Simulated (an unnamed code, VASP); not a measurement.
# AgBr: VASP beside the unnamed code, part 2 of 2

Aim: how closely do two programs agree when they are given the same cell, functional and k mesh?

VASP 6.6.1 and the unnamed code.

So far: Set-up; VASP: elastic constants, LDA.

The database entry behind the starting cell differs from later determinations by our own check (about 0.6 % short of the room-temperature cell), so it need not match the best structure at ambient conditions.

### 3. The unnamed code: elastic constants, LDA

Level of this step: the unnamed code beside VASP: Kohn-Sham DFT, plane waves, LDA (unnamed code).

The unnamed code runs on its default PAW (the set named soft_2) files.

The same cell, functional (in two slightly different forms), mesh and smearing now go to the unnamed code, which takes its cutoff from its data sets.

input.yaml

```yaml
crystal:
  lattice:
    - [0.0, 2.7939960481, 2.7939960481]
    - [2.7939960481, 0.0, 2.7939960481]
    - [2.7939960481, 2.7939960481, 0.0]
  atoms:
    - { symbol: Ag, position: [0.0, 0.0, 0.0] }
    - { symbol: Br, position: [0.5, 0.5, 0.5] }
hamiltonian:
  xc: lda
  pseudopotentials: { kind: paw }
kpoints:
  mp_grid: { grid: [8, 8, 8] }
scf:
  occupations: { method: gaussian, width: 0.03 }
elastic:
  mode: relaxed_ion
  stencil: two_point
output:
  forces: true
  stress: true
```

Run with:

```sh
> dft run input.yaml --threads 4 --pin off --max-ram 9216MiB --backend cpu --events-out ev --progress --plain --runs-dir out
```

Numbers of over 12 decimals in the logs are rounded to 6 here.

The program printed:

```text
Engine: dft, aarch64-unknown-linux-gnu
Pseudopotentials: kind: paw
Pseudopotential: Ag, paw, valence charge 19, recommended cutoff 420 eV (normal), Ag.paw
Pseudopotential: Br, paw, valence charge 7, recommended cutoff 420 eV (normal), Br.paw
Functional definition: SPW92
  exchange = slater_x
  correlation = pw_c
Crystal: 2 atoms, lattice volume = 43.622 Å³
Basis set: ecut = 420 eV, 869 PW (Γ)
Bands: 17, of which v1, the nominal top of the filled ones, is band 13 counted from 1 (12 counted from 0)
Symmetry: 48 space group operations
Space group: Fm-3m (ITA 225), of the structure as read, at distance tolerance 3.5e-5 Å
k-points: 29 of 512
Non-local potential: Ag, projectors of the file, l = 0: 3, l = 1: 2, l = 2: 2, l = 3: 1
Non-local potential: Br, projectors of the file, l = 0: 2, l = 1: 2, l = 2: 2
PAW form: soft (Blöchl's): semilocal exchange-correlation on the pseudo side does not see the compensation charge
PAW frozen core: Ag, regenerated for the run's functional, and the local potential with it (the file was generated under x = pbe(κ = 0.804, μ = 0.219515), c = pbe(β = 0.066725))
PAW frozen core: Br, regenerated for the run's functional, and the local potential with it (the file was generated under x = pbe(κ = 0.804, μ = 0.219515), c = pbe(β = 0.066725))
PAW one-centre angular grid: Ag, 590 points (default); XC on 64 Gauss nodes
PAW one-centre angular grid: Br, 110 points (default); XC on 64 Gauss nodes
Initial density: superposition of atomic densities (neutral atoms: chi_scale 0, normalization atom), corrected by the library's trained network
Initial wavefunctions: pseudopotential atomic-orbital guess
Functional: x = slater, c = lda
SCF iter   1: F=—  HF=-10152.479760 eV  |F-HF|=—  |Δ(HF+E_count)|=         —  Δρ=9.76e-3  dr2=3.34e-2  ethr=1.77e-3  ⟨swp⟩=5.1  Hψ=2428  notcnv=0
preconditioner: auto → none  [insulator: Δε(μ)=0.281 eV  Ē_g=10.788 eV  σ=0.030 eV  W_gap=1.00  n_scr=14 (ndim 8)  ℏωp=23.9 eV  f_vac=0.014  D(μ)=0.00/eV (n_scr^D=0)  ε∞_Penn≈5.9]
SCF iter   2: F=—  HF=-10152.473502 eV  |F-HF|=—  |Δ(HF+E_count)|=   6.26e-3  Δρ=4.74e-3  dr2=6.74e-3  ethr=1.29e-4  ⟨swp⟩=2.8  Hψ=1201  notcnv=0
SCF iter   3: F=—  HF=-10152.471575 eV  |F-HF|=—  |Δ(HF+E_count)|=   1.93e-3  Δρ=1.92e-3  dr2=6.91e-4  ethr=2.59e-5  ⟨swp⟩=2.4  Hψ=895  notcnv=0
SCF iter   4: F=—  HF=-10152.471422 eV  |F-HF|=—  |Δ(HF+E_count)|=   1.53e-4  Δρ=4.96e-4  dr2=5.39e-5  ethr=2.66e-6  ⟨swp⟩=2.3  Hψ=752  notcnv=0
SCF iter   5: F=—  HF=-10152.471407 eV  |F-HF|=—  |Δ(HF+E_count)|=   1.54e-5  Δρ=3.77e-5  dr2=2.51e-7  ethr=2.07e-7  ⟨swp⟩=1.1  Hψ=505  notcnv=0
SCF iter   6: F=—  HF=-10152.471380 eV  |F-HF|=—  |Δ(HF+E_count)|=   2.64e-5  Δρ=4.47e-6  dr2=4.79e-9  ethr=9.67e-10  ⟨swp⟩=2.1  Hψ=772  notcnv=0
SCF iter   7: F=—  HF=-10152.471380 eV  |F-HF|=—  |Δ(HF+E_count)|=  7.24e-10  Δρ=6.01e-7  dr2=5.51e-11  ethr=1.84e-11  ⟨swp⟩=2.2  Hψ=829  notcnv=0
SCF iter   8: F=—  HF=-10152.471380 eV  |F-HF|=—  |Δ(HF+E_count)|=  2.91e-11  Δρ=4.78e-8  dr2=7.44e-13  ethr=2.12e-13 (applied; sched 1.00e-12)  ⟨swp⟩=2.1  Hψ=866  notcnv=0
SCF iter   9: F=-10152.471380 eV  HF=-10152.471380 eV  |F-HF|=0.00e0  |Δ(HF+E_count)|=  1.82e-12  Δρ=4.01e-9  dr2=2.95e-15  ethr=1.00e-12  ⟨swp⟩=5.0  Hψ=1887  notcnv=0
SCF 1 converged in 9 iterations: F = -10152.471380 eV  dr2 = 2.95e-15
  greatest PAW one-centre occupation: 1.002 electrons in one spin orbital (limit 2), on the Ag atom at site 0 (counted from 0), in its partial waves of l = 0
Crystal: 2 atoms, lattice volume = 43.535 Å³
Symmetry: 16 space group operations
k-points: 59 of 512
Initial density: handed on by an earlier stage of this run
Initial wavefunctions: those handed on with the density
iter 1 solved again at ethr=5.66e-8 eV; its pass at ethr=3.10e-3 eV (dr2=1.47e-5 eV) is discarded
[...]
preconditioner: auto → none  [insulator: Δε(μ)=0.375 eV  Ē_g=10.883 eV  σ=0.030 eV  W_gap=1.00  n_scr=14 (ndim 8)  ℏωp=23.9 eV  f_vac=0.007  D(μ)=0.00/eV (n_scr^D=0)  ε∞_Penn≈5.8]
[...]
SCF 2 converged in 7 iterations: F = -10152.471392 eV  dr2 = 4.72e-14
Crystal: 2 atoms, lattice volume = 43.709 Å³
[...]
preconditioner: auto → none  [insulator: Δε(μ)=0.374 eV  Ē_g=10.862 eV  σ=0.030 eV  W_gap=1.00  n_scr=14 (ndim 8)  ℏωp=23.8 eV  f_vac=0.008  D(μ)=0.00/eV (n_scr^D=0)  ε∞_Penn≈5.8]
[...]
SCF 3 converged in 6 iterations: F = -10152.471246 eV  dr2 = 2.11e-15
Symmetry: 8 space group operations
k-points: 95 of 512
[...]
preconditioner: auto → none  [insulator: Δε(μ)=0.380 eV  Ē_g=10.873 eV  σ=0.030 eV  W_gap=1.00  n_scr=14 (ndim 8)  ℏωp=23.9 eV  f_vac=0.008  D(μ)=0.00/eV (n_scr^D=0)  ε∞_Penn≈5.8]
[...]
SCF iter   3: F=—  HF=-10152.471367 eV  |F-HF|=—  |Δ(HF+E_count)|=   1.05e-8  Δρ=1.50e-6  dr2=4.00e-10  ethr=2.02e-10  ⟨swp⟩=2.3  Hψ=2636  notcnv=0
SCF iter   4: F=—  HF=-10152.471367 eV  |F-HF|=—  |Δ(HF+E_count)|=  2.33e-10  Δρ=1.05e-6  dr2=4.73e-10  ethr=1.54e-12  ⟨swp⟩=2.0  Hψ=2846  notcnv=0
SCF iter   5: F=—  HF=-10152.471367 eV  |F-HF|=—  |Δ(HF+E_count)|=  1.42e-10  Δρ=1.02e-7  dr2=4.44e-12  ethr=1.54e-12  ⟨swp⟩=2.6  Hψ=2638  notcnv=0
SCF iter   6: F=-10152.471367 eV  HF=-10152.471367 eV  |F-HF|=0.00e0  |Δ(HF+E_count)|=    0.00e0  Δρ=6.36e-9  dr2=1.35e-14  ethr=1.00e-12  ⟨swp⟩=3.9  Hψ=7332  notcnv=0
SCF 4 converged in 6 iterations: F = -10152.471367 eV  dr2 = 1.35e-14
iter 1 solved again at ethr=2.34e-12 eV; its pass at ethr=3.10e-3 eV (dr2=6.08e-10 eV) is discarded
SCF iter   1: F=—  HF=-10152.471367 eV  |F-HF|=—  |Δ(HF+E_count)|=         —  Δρ=3.34e-6  dr2=6.69e-10  ethr=2.34e-12  ⟨swp⟩=3.2  Hψ=10699  notcnv=0
SCF iter   2: F=—  HF=-10152.471367 eV  |F-HF|=—  |Δ(HF+E_count)|=  1.02e-10  Δρ=1.62e-6  dr2=1.90e-10  ethr=2.34e-12  ⟨swp⟩=2.1  Hψ=2744  notcnv=0
SCF iter   3: F=—  HF=-10152.471367 eV  |F-HF|=—  |Δ(HF+E_count)|=  1.09e-10  Δρ=5.85e-7  dr2=1.15e-10  ethr=7.30e-13 (applied; sched 1.00e-12)  ⟨swp⟩=2.0  Hψ=2357  notcnv=0
SCF iter   4: F=—  HF=-10152.471367 eV  |F-HF|=—  |Δ(HF+E_count)|=  3.27e-11  Δρ=9.69e-8  dr2=1.67e-12  ethr=4.42e-13 (applied; sched 1.00e-12)  ⟨swp⟩=2.0  Hψ=2711  notcnv=0
SCF iter   5: F=-10152.471367 eV  HF=-10152.471367 eV  |F-HF|=5.46e-12  |Δ(HF+E_count)|=  1.82e-12  Δρ=3.01e-8  dr2=8.30e-14  ethr=1.00e-12  ⟨swp⟩=3.8  Hψ=6909  notcnv=0
SCF 5 converged in 5 iterations: F = -10152.471367 eV  dr2 = 8.30e-14
SCF converged after 9 iterations
Free energy (F): -10152.471380 eV
Harris-Foulkes:  -10152.471380 eV  (|F-HF|=0.00e0)
Internal energy: -10152.471380 eV  (E = F + TS)
E sigma→0 (E₀):  -10152.471380 eV
Fermi energy:    9.496728 eV
--- Per-component energies (eV) ---
  E_band       = -342.711842
  E_kinetic    = 663.059908
  E_local      = -3210.097855  (includes V_loc(G=0)·N_el)
  E_nonlocal   = 161.715300
  E_hartree    = 1405.316498
  E_xc         = -443.688204
  E_vxc        = -337.946503  (∫ρ·V_xc dr)
  E_paw        = -5934.217065  (= ΣΔE_a)
  E_vpaw       = -430.075951  (= ΣTr[D̂ρ^β])
  E_aug_tail   = 0.000266  (compensation charges beyond the density's cutoff)
  E_ewald      = -2795.491547
  E_core_change = 0.931319  (= ΣΔE_core)
  E_smearing   = -0.000000  (= −TS)
  E_closure    = 0.000000  (closes the sum)
  Σ components = -10152.471380   (vs F -10152.471380, Δ=0.00e0)
--- Forces (eV/Å), atoms counted from 1 ---
  atom   1  Ag    -0.00000000    -0.00000000     0.00000000
  atom   2  Br     0.00000000    -0.00000000     0.00000000
  max |Σ_I F_I| component: 7.03e-30 eV/Å
--- Stress (GPa, compression-positive) ---
       -0.138005       0.000000       0.000000
       -0.000000      -0.138005      -0.000000
        0.000000       0.000000      -0.138005
  P = ⅓ Tr σ = -0.1380 GPa (-1.380 kbar)
--- Band table (eV; the first three rows and the last of 29) ---
  k-point 0: bands = [... 9 lower, 6.0683, 7.0693, 7.0693, 7.0693, 9.6851, 19.1432, 19.1432, 19.1432]
  k-point 1: bands = [... 9 lower, 6.1198, 6.6660, 7.5985, 7.5985, 10.6359, 17.6649, 18.7549, 18.7549]
  k-point 2: bands = [... 9 lower, 6.2529, 6.6342, 8.3982, 8.3982, 12.0475, 16.2795, 17.3498, 17.3498]
  k-point 28: bands = [... 9 lower, 6.6186, 6.6728, 6.6728, 7.4484, 13.0314, 16.2480, 16.8275, 16.8275]
--- Elastic constants: 2 strain directions × 2 members + reference (group order 48) ---
  dense FFT box of the reference and of every strained cell: 27×27×27
  strains applied: 11, 23; error gains: componentwise 1.00 (the most a stress slope's error grows in a printed constant), spectral 1.73 (1 for all six strains in a standard setting)
  C = ∂σ_k/∂η_j (tension-positive GPa; Voigt order 11 22 33 23 13 12):
        95.030     46.428     46.428      0.000      0.000      0.000
        46.428     95.030     46.428      0.000      0.000     -0.000
        46.428     46.428     95.030      0.000     -0.000      0.000
        -0.000      0.000      0.000      7.540     -0.000     -0.000
        -0.000      0.000      0.000     -0.000      7.540      0.000
        -0.000      0.000     -0.000     -0.000     -0.000      7.540
  reference stress σ⁰ (GPa):      0.138      0.138      0.138     -0.000     -0.000      0.000
  C* (energy form; C + prestress term) asymmetry max|C*_kj − C*_jk| = 7.105e-15 GPa — a small one proves nothing (zero by symmetry where the batch's group is 432, −43m or m−3m); a large one is finite-difference/SCF noise where every solve meets its electron count
  moduli (Voigt/Reuss/Hill, GPa): K = 62.63/62.63/62.63   G = 14.24/10.41/12.33   E = 34.71   ν = 0.408
  mechanically stable: yes (min eigenvalue of sym C = 7.54 GPa)
  strain η (Voigt 11):  stress-route row diagonal C_11 = 95.03 GPa, energy-path curvature d²(F+E_count+ΔE)/dδ²/Ω₀ = 94.98 GPa
         δ    σ_11 (GPa)             F (eV)   n_scf  n_hpsi   n_pw
    -2.000e-3      -0.0552      -10152.4713919       7   19140    877   relax 0 steps, max|allowed force component| 7.40e-31 eV/Å
     2.000e-3       0.3249      -10152.4712458       6   17645    877   relax 0 steps, max|allowed force component| 1.48e-31 eV/Å
  strain η (Voigt 23):  stress-route row diagonal C_44 = 7.54 GPa, energy-path curvature d²(F+E_count+ΔE)/dδ²/Ω₀ = 7.41 GPa
         δ    σ_23 (GPa)             F (eV)   n_scf  n_hpsi   n_pw
    -2.000e-3      -0.0151      -10152.4713669       6   29622    877   relax 0 steps, max|allowed force component| 2.37e-30 eV/Å
     2.000e-3       0.0151      -10152.4713669       5   26750    877   relax 0 steps, max|allowed force component| 3.94e-30 eV/Å
```

Wall time 3.9 s (4 threads of Arm Neoverse V1, shared host); peak memory 0.37 GiB.

The run ends at a pressure of -0.14 GPa.

### 4. Differences

Known differences besides the PAW data sets themselves: the two LDA forms differ slightly; the data sets hold 26 valence electrons in the unnamed code (default PAW (the set named soft_2) files) and 18 in VASP; the cutoff is 420 eV in the unnamed code and 700 eV in VASP; the unnamed code makes its cores anew for this functional, VASP keeps those of its LDA data sets. Total energies have different zeros and are not compared.

Both answers:

```csv
quantity,unnamed code,VASP,difference
C11 (GPa),95.0,96.8,-1.78 %
C22 (GPa),95.0,96.8,-1.78 %
C33 (GPa),95.0,96.8,-1.78 %
C12 (GPa),46.4,46.6,-0.34 %
C13 (GPa),46.4,46.6,-0.34 %
C23 (GPa),46.4,46.6,-0.34 %
C44 (GPa),7.5,7.6,-0.79 %
C55 (GPa),7.5,7.6,-0.79 %
C66 (GPa),7.5,7.6,-0.79 %
```

### 5. VASP: zone-centre phonons, LDA

Second derivatives magnify differences that forces hide, and they need a tight electronic threshold. The cell compared in this pair holds 44.93 Å³, against 43.62 Å³ for the pair before.

INCAR

```
SYSTEM = AgBr
PREC = Accurate
ENCUT = 500
EDIFF = 1E-08
NELM = 100
ISMEAR = 0
SIGMA = 0.03
LREAL = .FALSE.
ALGO = Normal
GGA = CA
NBANDS = 15
LASPH = .TRUE.
LORBIT = 11
LWAVE = .FALSE.
LCHARG = .FALSE.
KPAR = 4
IBRION = 8
LEPSILON = .TRUE.
LPEAD = .TRUE.
ISIF = 2
```

POSCAR

```
AgBr
1.0
    0.0000000000      2.8216611745      2.8216611745
    2.8216611745      0.0000000000      2.8216611745
    2.8216611745      2.8216611745      0.0000000000
Ag Br
1 1
Direct
    0.0000000000      0.0000000000      0.0000000000
    0.5000000000      0.5000000000      0.5000000000
```

KPOINTS

```
Automatic mesh
0
Gamma
14 14 14
0 0 0
```

Potentials, in the order of the species: Ag and Br (LDA family, release 64).

Run with:

```sh
> mpirun -np 4 vasp_std
```

The program printed:

```text
[... set-up lines as in an earlier step ...]
 entering main loop
       N       E                     dE             d eps       ncg     rms          rms(c)
DAV:   1     0.961604755901E+02    0.96160E+02   -0.83271E+03  3176   0.104E+03
DAV:   2    -0.309677436740E+01   -0.99257E+02   -0.92754E+02  3855   0.224E+02
DAV:   3    -0.649935285120E+01   -0.34026E+01   -0.33956E+01  3596   0.436E+01
DAV:   4    -0.651825012655E+01   -0.18897E-01   -0.18896E-01  4051   0.351E+00
[...]
DAV:  12    -0.640504188748E+01    0.22530E-06   -0.27060E-07  3582   0.578E-03    0.231E-03
DAV:  13    -0.640504188308E+01    0.43935E-08   -0.13885E-07  3897   0.243E-03    0.750E-04
DAV:  14    -0.640504188334E+01   -0.25398E-09   -0.13189E-09  2197   0.430E-04
   1 F= -.64050419E+01 E0= -.64050419E+01  d E =-.417250E-17
 Linear response reoptimize wavefunctions to high precision
DAV:   1    -0.640504188294E+01    0.39608E-09   -0.41853E-10  2757   0.227E-04
DAV:   2    -0.640504188295E+01   -0.79581E-11   -0.74922E-11  2015   0.594E-05
 Linear response to external field (no local field effect), progress :
[...]
RMM:  10    -0.303269238307E+00   -0.86966E-08   -0.26163E-09 10409   0.953E-06    0.487E-07
 first order change of Fermi-energy  -0.26012E-03
 force on displaced ion       1 direction 1 :  -1.221   0.000   0.000
 Born effective charge ion    1 direction 1 :   1.511   0.000   0.000
 Linear response progress:
  Degree of freedom:   2/  2
       N       E                     dE             d eps       ncg     rms          rms(c)
RMM:   1    -0.135755443604E+00   -0.13576E+00    0.83358E-02 16589   0.192E+00
RMM:   2    -0.134587354147E+00    0.11681E-02   -0.17320E-03 11322   0.282E-01    0.590E-02
RMM:   3    -0.134685064243E+00   -0.97710E-04   -0.35603E-05 11922   0.383E-02    0.301E-02
RMM:   4    -0.134802331903E+00   -0.11727E-03   -0.14455E-05 12033   0.231E-02    0.409E-03
[...]
RMM:  10    -0.134817366176E+00   -0.30678E-07   -0.28967E-08 12603   0.150E-05    0.289E-06
RMM:  11    -0.134817376257E+00   -0.10081E-07   -0.20996E-08 10942   0.851E-06    0.306E-07
RMM:  12    -0.134817377390E+00   -0.11326E-08    0.78650E-09  6019   0.671E-06    0.188E-07
 first order change of Fermi-energy   0.11258E-02
 force on displaced ion       2 direction 1 :  -1.244   0.000   0.000
 Born effective charge ion    2 direction 1 :  -1.511   0.000   0.000
 Born effective charges drift removed
 Linear response finished
```

Hardware: 4 MPI ranks of AMD EPYC 7R43 (Zen 3), shared host.

Parts of OUTCAR (step 5):

```text
  Total       -0.4940366     -0.4940366     -0.4940366      0.0000000      0.0000000     -0.0000000
  in kB      -17.6167239    -17.6167239    -17.6167239      0.0000000      0.0000000     -0.0000000
  external PRESSURE =     -17.6167239 kB  Pullay stress =       0.0000000 kB

 POSITION                                       TOTAL-FORCE (eV/Angst)
 -----------------------------------------------------------------------------------
      0.00000      0.00000      0.00000         0.000000      0.000000      0.000000
      2.82166      2.82166      2.82166        -0.000000     -0.000000     -0.000000
 -----------------------------------------------------------------------------------
    total drift:                               -0.000000      0.000000      0.000000

 MACROSCOPIC STATIC DIELECTRIC TENSOR (including local field effects in DFT)
 ------------------------------------------------------
           6.691349    -0.000000     0.000000
           0.000000     6.691349     0.000000
          -0.000000    -0.000000     6.691349
 ------------------------------------------------------

 MACROSCOPIC STATIC DIELECTRIC TENSOR IONIC CONTRIBUTION
 ------------------------------------------------------
           7.458772     0.000000     0.000000
           0.000000     7.458772     0.000000
           0.000000     0.000000     7.458772
 ------------------------------------------------------

[... 2 further parts left out ...]
```

### 6. The unnamed code: zone-centre phonons, LDA

The same cell, functional (in two slightly different forms) and mesh now go to the unnamed code, which takes its cutoff from its data sets.

input.yaml

```yaml
crystal:
  lattice:
    - [0.0, 2.8216611745, 2.8216611745]
    - [2.8216611745, 0.0, 2.8216611745]
    - [2.8216611745, 2.8216611745, 0.0]
  atoms:
    - { symbol: Ag, position: [0.0, 0.0, 0.0] }
    - { symbol: Br, position: [0.5, 0.5, 0.5] }
hamiltonian:
  xc: lda
  pseudopotentials: { kind: paw }
kpoints:
  mp_grid: { grid: [14, 14, 14] }
scf:
  occupations: { method: fixed }
phonons:
  method: dfpt
  qpoints: [[0, 0, 0]]
  dielectric: true
  rigid_motions: translations
```

Run with:

```sh
> dft run input.yaml --threads 4 --pin off --max-ram 9216MiB --backend cpu --events-out ev --progress --plain --runs-dir out
```

The program printed:

```text
[...]
Crystal: 2 atoms, lattice volume = 44.931 Å³
Basis set: ecut = 420 eV, 893 PW (Γ), exchange–correlation on 54×54×54 points (8 copies of the dense FFT grid, shifted against one another)
Bands: 17, of which v1, the nominal top of the filled ones, is band 13 counted from 1 (12 counted from 0)
Symmetry: 48 space group operations
k-points: 244 of 2744 (irreducible under 8 space group operations, time reversal used)
[...]
123.67      1             1.1657
  optical modes at Γ + LO–TO along q̂ = [0.0000, 0.0000, 1.0000]:
      ω (cm⁻¹)  modes    IR ((D/Å)²/amu)
         84.53      2             2.3313
        123.67      1             1.1657
--- Phonons (arbitrary-q DFPT): 1 explicit q-point ---
  q = [0, 0, 0] (of the zone-centre solve; hermiticity 1.83e-5, symmetrization 4.94e-13): -0.00 -0.00 0.00 84.53 84.53 84.53
  sum rule: each row above includes the acoustic sum rule's correction from the zone centre's row sums; it moved no ω² by more than (0.66 cm⁻¹)²
[key lines of the parts left out:]
SCF converged after 7 iterations
Free energy (F): -10152.463243 eV
Fermi energy:    8.766882 eV
```

Wall time 50 s (4 threads); peak memory 1.1 GiB; 3.2 min of CPU time.

### 7. Differences

What differs besides the data sets and the points named for the pairs above, as far as they apply: the cutoff is 420 eV in the unnamed code and 500 eV in VASP. Total energies have different zeros and are not compared.

Both answers:

```csv
quantity,unnamed code,VASP,difference
ε∞ xx,6.79,6.69,+1.49 %
ε∞ yy,6.79,6.69,+1.49 %
ε∞ zz,6.79,6.69,+1.49 %
Born charge of Ag1 (mean of the diagonal) (e),1.52,1.51,+0.01
Born charge of Br2 (mean of the diagonal) (e),-1.52,-1.51,-0.01
mode 4 to 6 (cm⁻¹),84.5,85.5,-1.16 %
```

### 8. Summary of results

| Item | Value |
| --- | --- |
| difference in C11 (elastic constants, LDA) | -1.8 % |
| difference in mode 4 to 6 (zone-centre phonons, LDA) | -1.2 % |
| difference in ε∞ xx (zone-centre phonons, LDA) | +1.5 % |

**Reading.** The difference in mode 4 to 6 is -1.2 % (zone-centre phonons, LDA), within the 3 % picked in this series as the mark of a large difference. Among the rows given in per cent, the largest difference of the zone-centre phonons, LDA pair is in ε∞ xx, +1.5 %; the dielectric tensor converges slowly with the mesh, which the unnamed code refines and VASP takes as typed. Differences of this kind measure data sets and numerical settings, not the functional's error against experiment.

[Lines on the potential files, build, host, timing and source positions are cut from VASP's logs without a mark.]

[Logs are printed without paths, hosts, clocks, repeated set-up lines and the standing remarks that a program may print on its own settings, such as how far it seeks lower states.]

[Hosts, paths, dates, database ids (printed as entryN), source tags and the programs' standing remarks are cut or masked in the printed files.]
